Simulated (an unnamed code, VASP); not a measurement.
# Cross-check of HfO2 between VASP and the unnamed code, part 2 of 3

Aim: how closely do two programs agree when they are given the same cell, functional and k mesh? The cell is taken from a series of runs on this material, whose earlier steps may have relaxed, scaled, displaced or heated it; both programs get it as it stands.

VASP 6.6.1 and the unnamed code.

So far: Starting point; the unnamed code: zone-centre phonons, PBEsol, pair 1.

## Step 3: VASP: zone-centre phonons, PBEsol, pair 1

Level of this step: PBEsol; plane waves and PAW (O, Hf_pv) (VASP).

The same cell, functional and mesh now go to VASP, with its own data sets.

Lines of VASP's logs that name or quote its potential files are left out.

Contents of INCAR:

```
SYSTEM = HfO2
PREC = Accurate
ENCUT = 600
EDIFF = 1E-08
NELM = 120
ISMEAR = 0
SIGMA = 0.01
LREAL = .FALSE.
ALGO = Normal
GGA = PS
NBANDS = 17
LASPH = .TRUE.
LORBIT = 11
LWAVE = .FALSE.
LCHARG = .FALSE.
ISIF = 2
IBRION = 8
LEPSILON = .TRUE.
GGA_COMPAT = .FALSE.
EFERMI = MIDGAP
KPAR = 2
```

Contents of POSCAR:

```
HfO2
1.0
    0.0000000000      2.4881657521      2.4881657521
    2.4881657521      0.0000000000      2.4881657521
    2.4881657521      2.4881657521      0.0000000000
O Hf
2 1
Direct
    0.2500000000      0.2500000000      0.2500000000
    0.7500000000      0.7500000000      0.7500000000
    0.0000000000      0.0000000000      0.0000000000
```

Contents of KPOINTS:

```
Automatic mesh
0
Gamma
8 8 8
0 0 0
```

PAW data sets: O and Hf_pv (PBE family, release 64).

Command:

```console
$ mpirun -np 2 vasp_std
```

The log of the run:

```text
[banner, memory and clock lines left out]
running    2 mpi-ranks, on    1 nodes
 distrk:  each k-point on    1 cores,    2 groups
 distr:  one band on    1 cores,    1 groups

 POSCAR found type information on POSCAR O Hf
 POSCAR found :  2 types and       3 ions
|                                                                             |
|               ----> ADVICE to this user running VASP <----                  |
|                                                                             |
|     You enforced a specific xc type in the INCAR file but a different       |
|     [... a line on the potential file left out ...]
|     I HOPE YOU KNOW WHAT YOU ARE DOING!                                     |
|                                                                             |

 LDA part: xc-table for (Slater+PW92), standard interpolation
 POSCAR, INCAR and KPOINTS ok, starting setup
 FFT: planning ... GRIDC
 FFT: planning ... GRID_SOFT
 FFT: planning ... GRID
 WAVECAR not read
 entering main loop
       N       E                     dE             d eps       ncg     rms          rms(c)
DAV:   1     0.103173094756E+03    0.10317E+03   -0.14102E+04   986   0.145E+03
DAV:   2    -0.327854006050E+02   -0.13596E+03   -0.13221E+03  1278   0.319E+02
DAV:   3    -0.367745945169E+02   -0.39892E+01   -0.39789E+01  1127   0.497E+01
DAV:   4    -0.367963151375E+02   -0.21721E-01   -0.21715E-01  1270   0.399E+00
DAV:   5    -0.367964428799E+02   -0.12774E-03   -0.12774E-03  1114   0.285E-01    0.554E+01
DAV:   6    -0.317715867021E+02    0.50249E+01   -0.19903E+01  1014   0.327E+01    0.460E+01
DAV:   7    -0.316616546873E+02    0.10993E+00   -0.63304E-01  1128   0.696E+00    0.296E+01
DAV:   8    -0.316341262870E+02    0.27528E-01   -0.16906E-01  1018   0.407E+00    0.718E+00
DAV:   9    -0.316219098660E+02    0.12216E-01   -0.38594E-02  1038   0.171E+00    0.241E+00
DAV:  10    -0.316217570408E+02    0.15283E-03   -0.27324E-03  1157   0.417E-01    0.105E-01
DAV:  11    -0.316217536124E+02    0.34284E-05   -0.14207E-04  1153   0.103E-01    0.140E-01
DAV:  12    -0.316217566405E+02   -0.30281E-05   -0.20412E-05  1073   0.338E-02    0.311E-02
DAV:  13    -0.316217570446E+02   -0.40409E-06   -0.72078E-07  1249   0.736E-03    0.700E-03
DAV:  14    -0.316217571081E+02   -0.63564E-07   -0.34440E-08  1136   0.149E-03    0.335E-04
DAV:  15    -0.316217571095E+02   -0.13774E-08   -0.70501E-09   747   0.644E-04
   1 F= -.31621757E+02 E0= -.31621757E+02  d E =0.000000E+00
 Linear response reoptimize wavefunctions to high precision
DAV:   1    -0.316217571084E+02    0.11673E-08   -0.49534E-10   674   0.193E-04
DAV:   2    -0.316217571084E+02   -0.77762E-10   -0.24001E-11   518   0.460E-05
 Linear response G [H, r] |phi>, progress :
  Direction:   1
       N       E                     dE             d eps       ncg     rms
RMM:   1    -0.925147081715E+02   -0.92515E+02    0.74962E+02  1447   0.191E+02
RMM:   2    -0.899729111534E+02    0.25418E+01   -0.20260E+01  1584   0.304E+01
RMM:   3    -0.900099754935E+02   -0.37064E-01   -0.95294E-01  1964   0.405E+00
RMM:   4    -0.900169885353E+02   -0.70130E-02   -0.67014E-02  2034   0.876E-01
RMM:   5    -0.900177893381E+02   -0.80080E-03   -0.45016E-03  2039   0.198E-01
RMM:   6    -0.900178422142E+02   -0.52876E-04   -0.45082E-04  2038   0.515E-02
RMM:   7    -0.900178440681E+02   -0.18539E-05   -0.42951E-06  2037   0.130E-02
RMM:   8    -0.900178439430E+02    0.12510E-06    0.60036E-04  1820   0.364E-03
RMM:   9    -0.900178433329E+02    0.61008E-06    0.44482E-04  1746   0.153E-03
RMM:  10    -0.900178436377E+02   -0.30481E-06    0.16298E-04  1655   0.890E-04
RMM:  11    -0.900178432124E+02    0.42527E-06    0.96092E-05  1430   0.711E-04
RMM:  12    -0.900178435333E+02   -0.32087E-06    0.19806E-04  1240   0.644E-04
RMM:  13    -0.900178434125E+02    0.12080E-06    0.12509E-04  1177   0.624E-04
RMM:  14    -0.900178433757E+02    0.36785E-07    0.14351E-04  1137   0.613E-04
RMM:  15    -0.900178434729E+02   -0.97201E-07    0.97903E-05  1135   0.614E-04
 Linear response G [H, r] |phi>, progress :
  Direction:   2
       N       E                     dE             d eps       ncg     rms
RMM:   1    -0.885900122814E+02   -0.88590E+02    0.80264E+02  1457   0.191E+02
RMM:   2    -0.862581910856E+02    0.23318E+01   -0.20212E+01  1599   0.306E+01
RMM:   3    -0.862815131537E+02   -0.23322E-01   -0.79724E-01  1965   0.397E+00
RMM:   4    -0.862876858284E+02   -0.61727E-02   -0.46538E-02  2024   0.836E-01
RMM:   5    -0.862881939381E+02   -0.50811E-03   -0.41519E-03  2027   0.202E-01
RMM:   6    -0.862882291440E+02   -0.35206E-04   -0.45333E-04  2021   0.541E-02
RMM:   7    -0.862882299436E+02   -0.79965E-06    0.39956E-04  2030   0.142E-02
RMM:   8    -0.862882298670E+02    0.76589E-07    0.56117E-04  1809   0.430E-03
[...]
change of polarisation eV/A/(eV/A) component  1 :     0.782     0.011    -0.013
 dielectric tensor                  component  1 :     5.591     0.064    -0.078
 Linear response to external field (no local field effect), progress :
  Direction:   2
       N       E                     dE             d eps       ncg     rms          rms(c)
RMM:   1    -0.337434142429E+00   -0.33743E+00   -0.13184E+00  2080   0.371E+00
RMM:   2    -0.345995118767E+00   -0.85610E-02   -0.92717E-03  1593   0.627E-01
[...]
dielectric tensor                  component  1 :     5.301     0.061    -0.009
 Linear response to external field, progress :
  Direction:   2
       N       E                     dE             d eps       ncg     rms          rms(c)
RMM:   1    -0.372114923112E+00   -0.37211E+00   -0.15136E+00  4110   0.381E+00
RMM:   2    -0.379637976647E+00   -0.75231E-02   -0.11239E-02  3236   0.656E-01    0.157E+00
RMM:   3    -0.372894009532E+00    0.67440E-02   -0.61566E-03  3106   0.584E-01    0.819E-01
RMM:   4    -0.383049758456E+00   -0.10156E-01   -0.72974E-03  3324   0.637E-01    0.158E-01
RMM:   5    -0.385641080355E+00   -0.25913E-02   -0.20865E-04  3267   0.111E-01    0.646E-02
RMM:   6    -0.386893309126E+00   -0.12522E-02   -0.15003E-05  3558   0.320E-02    0.269E-02
RMM:   7    -0.387037793186E+00   -0.14448E-03   -0.15301E-06  3514   0.844E-03    0.697E-03
RMM:   8    -0.387062147222E+00   -0.24354E-04   -0.11427E-07  3559   0.232E-03    0.949E-04
RMM:   9    -0.387069114758E+00   -0.69675E-05   -0.34848E-08  3548   0.683E-04    0.213E-04
RMM:  10    -0.387069903696E+00   -0.78894E-06   -0.15234E-07  3262   0.182E-04    0.731E-05
RMM:  11    -0.387070110314E+00   -0.20662E-06   -0.97935E-08  2309   0.680E-05    0.234E-05
RMM:  12    -0.387070084535E+00    0.25779E-07   -0.10177E-08  1494   0.485E-05    0.107E-05
RMM:  13    -0.387070037089E+00    0.47446E-07   -0.14981E-08  1247   0.476E-05    0.987E-07
 change of polarisation eV/A/(eV/A) component  2 :     0.009     0.732    -0.003
 dielectric tensor                  component  2 :     0.053     5.301    -0.020
 Linear response to external field, progress :
  Direction:   3
       N       E                     dE             d eps       ncg     rms          rms(c)
RMM:   1    -0.372096449596E+00   -0.37210E+00   -0.15134E+00  4103   0.381E+00
RMM:   2    -0.379636429476E+00   -0.75400E-02   -0.11330E-02  3240   0.657E-01    0.157E+00
RMM:   3    -0.372893772849E+00    0.67427E-02   -0.61595E-03  3109   0.584E-01    0.819E-01
RMM:   4    -0.383051221971E+00   -0.10157E-01   -0.72930E-03  3322   0.637E-01    0.158E-01
RMM:   5    -0.385636559595E+00   -0.25853E-02   -0.20828E-04  3266   0.111E-01    0.647E-02
RMM:   6    -0.386893074458E+00   -0.12565E-02   -0.15055E-05  3552   0.321E-02    0.268E-02
RMM:   7    -0.387037621809E+00   -0.14455E-03   -0.15248E-06  3515   0.842E-03    0.697E-03
RMM:   8    -0.387062057314E+00   -0.24436E-04   -0.11168E-07  3550   0.232E-03    0.931E-04
RMM:   9    -0.387069071128E+00   -0.70138E-05   -0.16539E-08  3563   0.683E-04    0.211E-04
RMM:  10    -0.387069842633E+00   -0.77150E-06   -0.35285E-08  3246   0.182E-04    0.752E-05
RMM:  11    -0.387070056388E+00   -0.21375E-06    0.44156E-08  2321   0.680E-05    0.243E-05
RMM:  12    -0.387070032351E+00    0.24037E-07    0.95520E-10  1530   0.484E-05    0.112E-05
RMM:  13    -0.387069984153E+00    0.48198E-07    0.16865E-09  1220   0.475E-05    0.102E-06
 change of polarisation eV/A/(eV/A) component  3 :     0.001     0.007     0.732
 dielectric tensor                  component  3 :     0.007     0.043     5.301
 Linear response DOF=           2
 Linear response progress:
  Degree of freedom:   1/  2
       N       E                     dE             d eps       ncg     rms          rms(c)
RMM:   1    -0.374329539190E+00   -0.37433E+00    0.23601E-01  6976   0.381E+00
RMM:   2    -0.363046329319E+00    0.11283E-01   -0.10527E-02  5027   0.689E-01    0.768E-01
RMM:   3    -0.364432972295E+00   -0.13866E-02   -0.86743E-04  4735   0.186E-01    0.461E-01
RMM:   4    -0.366715454379E+00   -0.22825E-02   -0.74974E-04  4782   0.182E-01    0.493E-02
RMM:   5    -0.366468505693E+00    0.24695E-03   -0.35982E-05  5435   0.356E-02    0.292E-02
RMM:   6    -0.366425871411E+00    0.42634E-04   -0.16340E-06  5804   0.653E-03    0.265E-02
RMM:   7    -0.366421119091E+00    0.47523E-05   -0.95301E-08  5697   0.177E-03    0.109E-02
RMM:   8    -0.366419672726E+00    0.14464E-05   -0.41919E-08  5609   0.197E-03    0.503E-03
RMM:   9    -0.366422018448E+00   -0.23457E-05   -0.39958E-09  5709   0.323E-04    0.128E-03
RMM:  10    -0.366422359080E+00   -0.34063E-06   -0.14410E-08  6057   0.930E-05    0.392E-04
RMM:  11    -0.366422155951E+00    0.20313E-06   -0.52648E-08  6199   0.495E-05    0.396E-04
RMM:  12    -0.366422133499E+00    0.22452E-07   -0.34283E-08  6192   0.257E-05    0.683E-05
RMM:  13    -0.366422146269E+00   -0.12770E-07   -0.46361E-09  6050   0.182E-05    0.168E-05
RMM:  14    -0.366422148214E+00   -0.19455E-08   -0.21472E-09  5003   0.156E-05    0.621E-06
 first order change of Fermi-energy   0.22650E-04
 force on displaced ion       1 direction 1 : -12.992   0.000   0.000
 Born effective charge ion    1 direction 1 :  -2.769   0.000   0.000
 Linear response progress:
  Degree of freedom:   2/  2
       N       E                     dE             d eps       ncg     rms          rms(c)
RMM:   1    -0.232834172503E+00   -0.23283E+00    0.22432E+00  2475   0.969E+00
RMM:   2    -0.224577541955E+00    0.82566E-02   -0.28559E-02  3024   0.116E+00    0.883E-01
RMM:   3    -0.223729353893E+00    0.84819E-03   -0.10163E-03  3650   0.157E-01    0.468E-01
RMM:   4    -0.223042545586E+00    0.68681E-03   -0.11355E-04  3888   0.667E-02    0.203E-01
RMM:   5    -0.222671738590E+00    0.37081E-03   -0.20003E-05  3954   0.327E-02    0.205E-02
RMM:   6    -0.222685609294E+00   -0.13871E-04   -0.29427E-06  4029   0.970E-03    0.166E-02
RMM:   7    -0.222688096546E+00   -0.24873E-05   -0.25064E-07  4353   0.226E-03    0.117E-02
RMM:   8    -0.222684020357E+00    0.40762E-05   -0.36032E-06  3829   0.109E-03    0.452E-04
RMM:   9    -0.222683537586E+00    0.48277E-06   -0.33716E-06  4485   0.385E-04    0.254E-04
RMM:  10    -0.222683936844E+00   -0.39926E-06   -0.19627E-06  4138   0.154E-04    0.407E-05
RMM:  11    -0.222683985329E+00   -0.48486E-07   -0.88878E-07  4369   0.714E-05    0.516E-05
RMM:  12    -0.222684010996E+00   -0.25667E-07   -0.49436E-07  4314   0.438E-05    0.237E-05
RMM:  13    -0.222684016006E+00   -0.50100E-08   -0.27066E-07  3975   0.324E-05    0.312E-05
RMM:  14    -0.222684018788E+00   -0.27818E-08   -0.12261E-07  3299   0.275E-05    0.132E-05
RMM:  15    -0.222684020160E+00   -0.13719E-08   -0.61817E-08  2953   0.255E-05    0.470E-07
 first order change of Fermi-energy   0.11156E-03
 force on displaced ion       3 direction 1 :  -7.539   0.000   0.000
 Born effective charge ion    3 direction 1 :   5.538   0.000   0.000
 Born effective charges drift removed
 Linear response finished
```

From OUTCAR (step 3):

```text
ion  position               nearest neighbor table
   1  0.250  0.250  0.250-   3 2.15   3 2.15   3 2.15   3 2.15
   2  0.750  0.750  0.750-   3 2.15   3 2.15   3 2.15   3 2.15
   3  0.000  0.000  0.000-   2 2.15   2 2.15   2 2.15   1 2.15   1 2.15   1 2.15   2 2.15   1 2.15

  LATTYP: Found a face centered cubic cell.
 ALAT       =     4.9763315042

 Subroutine GETGRP returns: Found 48 space group operations
 (whereof 48 operations were pure point group operations)

The static configuration has the point symmetry O_h .

 Found     29 irreducible k-points:

   k-points           NKPTS =     29   k-points in BZ     NKDIM =     29   number of bands    NBANDS=     17

   dimension x,y,z NGX =    28 NGY =   28 NGZ =   28
   dimension x,y,z NGXF=    56 NGYF=   56 NGZF=   56

   ENCUT  =  600.0 eV  44.10 Ry    6.64 a.u.   7.03  7.03  7.03*2*pi/ulx,y,z

   NELECT =      22.0000    total number of electrons

 k-points in reciprocal lattice and weights: Automatic mesh
   0.00000000  0.00000000  0.00000000       0.002
   0.12500000  0.00000000  0.00000000       0.016
   0.25000000  0.00000000  0.00000000       0.016
   0.37500000  0.00000000  0.00000000       0.016
   0.50000000  0.00000000  0.00000000       0.008
   0.12500000  0.12500000  0.00000000       0.012
   0.25000000  0.12500000  0.00000000       0.047
   0.37500000  0.12500000  0.00000000       0.047
   0.50000000  0.12500000  0.00000000       0.047
[...]
-0.37500000  0.50000000  0.12500000       0.023
  -0.25000000  0.50000000  0.25000000       0.012

 average (electrostatic) potential at core
       1 -69.1513       2 -69.1513       3 -36.3117

  Total        1.4132673      1.4132673      1.4132673     -0.0000000      0.0000000      0.0000000
  in kB       73.4965545     73.4965545     73.4965545     -0.0000000      0.0000000      0.0000000
  external PRESSURE =      73.4965545 kB  Pullay stress =       0.0000000 kB

  energy-cutoff  :      600.00
  volume of cell :       30.81
      direct lattice vectors                 reciprocal lattice vectors
     0.000000000  2.488165752  2.488165752    -0.200951243  0.200951243  0.200951243
     2.488165752  0.000000000  2.488165752     0.200951243 -0.200951243  0.200951243
     2.488165752  2.488165752  0.000000000     0.200951243  0.200951243 -0.200951243

 POSITION                                       TOTAL-FORCE (eV/Angst)
 -----------------------------------------------------------------------------------
      1.24408      1.24408      1.24408        -0.000000      0.000000      0.000000
      3.73225      3.73225      3.73225        -0.000000     -0.000000     -0.000000
      0.00000      0.00000      0.00000         0.000000     -0.000000     -0.000000
 -----------------------------------------------------------------------------------
    total drift:                                0.000000      0.000000      0.000000

 MACROSCOPIC STATIC DIELECTRIC TENSOR (including local field effects in DFT)
 ------------------------------------------------------
           5.300966    -0.000000     0.000000
          -0.000000     5.300966     0.000000
           0.000000     0.000000     5.300966
 ------------------------------------------------------

 PIEZOELECTRIC TENSOR (including local field effects)  for field in x, y, z        (C/m^2)
          XX          YY          ZZ          XY          YZ          ZX
  --------------------------------------------------------------------------------
  x     0.00000     0.00000     0.00000     0.00000     0.00000     0.00000
  y     0.00000     0.00000     0.00000     0.00000     0.00000     0.00000
  z     0.00000     0.00000     0.00000     0.00000     0.00000     0.00000

 BORN EFFECTIVE CHARGES (including local field effects) (in |e|, cummulative output)
 ---------------------------------------------------------------------------------
 ion    1
    1    -2.76901     0.00000     0.00000
    2     0.00000    -2.76901     0.00000
    3     0.00000     0.00000    -2.76901
 ion    2
    1    -2.76901     0.00000     0.00000
    2     0.00000    -2.76901     0.00000
    3     0.00000     0.00000    -2.76901
 ion    3
    1     5.53801     0.00000     0.00000
    2     0.00000     5.53801     0.00000
    3     0.00000     0.00000     5.53801

 Eigenvectors and eigenvalues of the dynamical matrix
 ----------------------------------------------------

   1 f  =   18.417066 THz   115.717839 2PiTHz  614.327199 cm-1    76.166831 meV
             X         Y         Z           dx          dy          dz
      1.244083  1.244083  1.244083     0.457928    0.511350    0.169773
      3.732249  3.732249  3.732249    -0.457928   -0.511350   -0.169773
      0.000000  0.000000  0.000000    -0.000000    0.000000    0.000000

   2 f  =   18.417066 THz   115.717839 2PiTHz  614.327199 cm-1    76.166831 meV
             X         Y         Z           dx          dy          dz
      1.244083  1.244083  1.244083     0.486227   -0.296205   -0.419339
      3.732249  3.732249  3.732249    -0.486227    0.296205    0.419339
      0.000000  0.000000  0.000000    -0.000000    0.000000    0.000000

   3 f  =   18.417066 THz   115.717839 2PiTHz  614.327199 cm-1    76.166831 meV
             X         Y         Z           dx          dy          dz
      1.244083  1.244083  1.244083    -0.232131    0.388308   -0.543444
      3.732249  3.732249  3.732249     0.232131   -0.388308    0.543444
      0.000000  0.000000  0.000000     0.000000    0.000000    0.000000

   4 f  =    8.248454 THz    51.826564 2PiTHz  275.138802 cm-1    34.112848 meV
             X         Y         Z           dx          dy          dz
      1.244083  1.244083  1.244083     0.077698   -0.646604    0.000000
      3.732249  3.732249  3.732249     0.077698   -0.646604    0.000000
      0.000000  0.000000  0.000000    -0.046473    0.386745    0.000000

   5 f  =    8.248454 THz    51.826564 2PiTHz  275.138802 cm-1    34.112848 meV
             X         Y         Z           dx          dy          dz
      1.244083  1.244083  1.244083    -0.000000    0.000000    0.651256
      3.732249  3.732249  3.732249    -0.000000    0.000000    0.651256
      0.000000  0.000000  0.000000    -0.000000    0.000000   -0.389527

   6 f  =    8.248454 THz    51.826564 2PiTHz  275.138802 cm-1    34.112848 meV
             X         Y         Z           dx          dy          dz
      1.244083  1.244083  1.244083     0.646604    0.077698   -0.000000
      3.732249  3.732249  3.732249     0.646604    0.077698    0.000000
      0.000000  0.000000  0.000000    -0.386745   -0.046473    0.000000

   7 f/i=    0.003389 THz     0.021296 2PiTHz    0.113058 cm-1     0.014017 meV
             X         Y         Z           dx          dy          dz
      1.244083  1.244083  1.244083     0.269823    0.054072    0.011724
      3.732249  3.732249  3.732249     0.269823    0.054072    0.011724
      0.000000  0.000000  0.000000     0.902242    0.180808    0.039204

   8 f/i=    0.003389 THz     0.021296 2PiTHz    0.113058 cm-1     0.014017 meV
             X         Y         Z           dx          dy          dz
      1.244083  1.244083  1.244083    -0.054517    0.249867    0.102273
      3.732249  3.732249  3.732249    -0.054517    0.249867    0.102273
      0.000000  0.000000  0.000000    -0.182295    0.835514    0.341984

   9 f/i=    0.003389 THz     0.021296 2PiTHz    0.113058 cm-1     0.014017 meV
             X         Y         Z           dx          dy          dz
      1.244083  1.244083  1.244083    -0.009442    0.102509   -0.255477
      3.732249  3.732249  3.732249    -0.009442    0.102509   -0.255477
      0.000000  0.000000  0.000000    -0.031571    0.342773   -0.854271

 MACROSCOPIC STATIC DIELECTRIC TENSOR IONIC CONTRIBUTION
 ------------------------------------------------------
          23.874893    -0.000000     0.000000
          -0.000000    23.874893    -0.000000
           0.000000    -0.000000    23.874893
 ------------------------------------------------------

 ELASTIC MODULI CONTR FROM IONIC RELAXATION (kBar)
 Direction    XX          YY          ZZ          XY          YZ          ZX
 --------------------------------------------------------------------------------
 XX          -0.0000     -0.0000     -0.0000     -0.0000      0.0000     -0.0000
 YY          -0.0000     -0.0000     -0.0000     -0.0000     -0.0000      0.0000
 ZZ          -0.0000     -0.0000     -0.0000      0.0000     -0.0000     -0.0000
 XY          -0.0000     -0.0000      0.0000   -438.0851     -0.0000      0.0000
 YZ           0.0000     -0.0000     -0.0000     -0.0000   -438.0851      0.0000
 ZX          -0.0000      0.0000     -0.0000      0.0000      0.0000   -438.0851
 --------------------------------------------------------------------------------

 PIEZOELECTRIC TENSOR IONIC CONTR  for field in x, y, z        (C/m^2)
          XX          YY          ZZ          XY          YZ          ZX
  --------------------------------------------------------------------------------
  x    -0.00000    -0.00000     0.00000    -0.00000     0.00000     0.00000
  y     0.00000     0.00000    -0.00000     0.00000    -0.00000     0.00000
  z    -0.00000    -0.00000    -0.00000    -0.00000    -0.00000     0.00000
```

(Continued in part 3 of 3.)

[Lines on the potential files, build, host, timing and source positions are cut from VASP's logs without a mark.]

[Logs are printed without paths, hosts, clocks, repeated set-up lines and the standing remarks that a program may print on its own settings, such as how far it seeks lower states.]

[Hosts, paths, dates, database ids (printed as entryN), source tags and the programs' standing remarks are cut or masked in the printed files.]

[VASP runs that did not converge can be left out without a line of their own.]
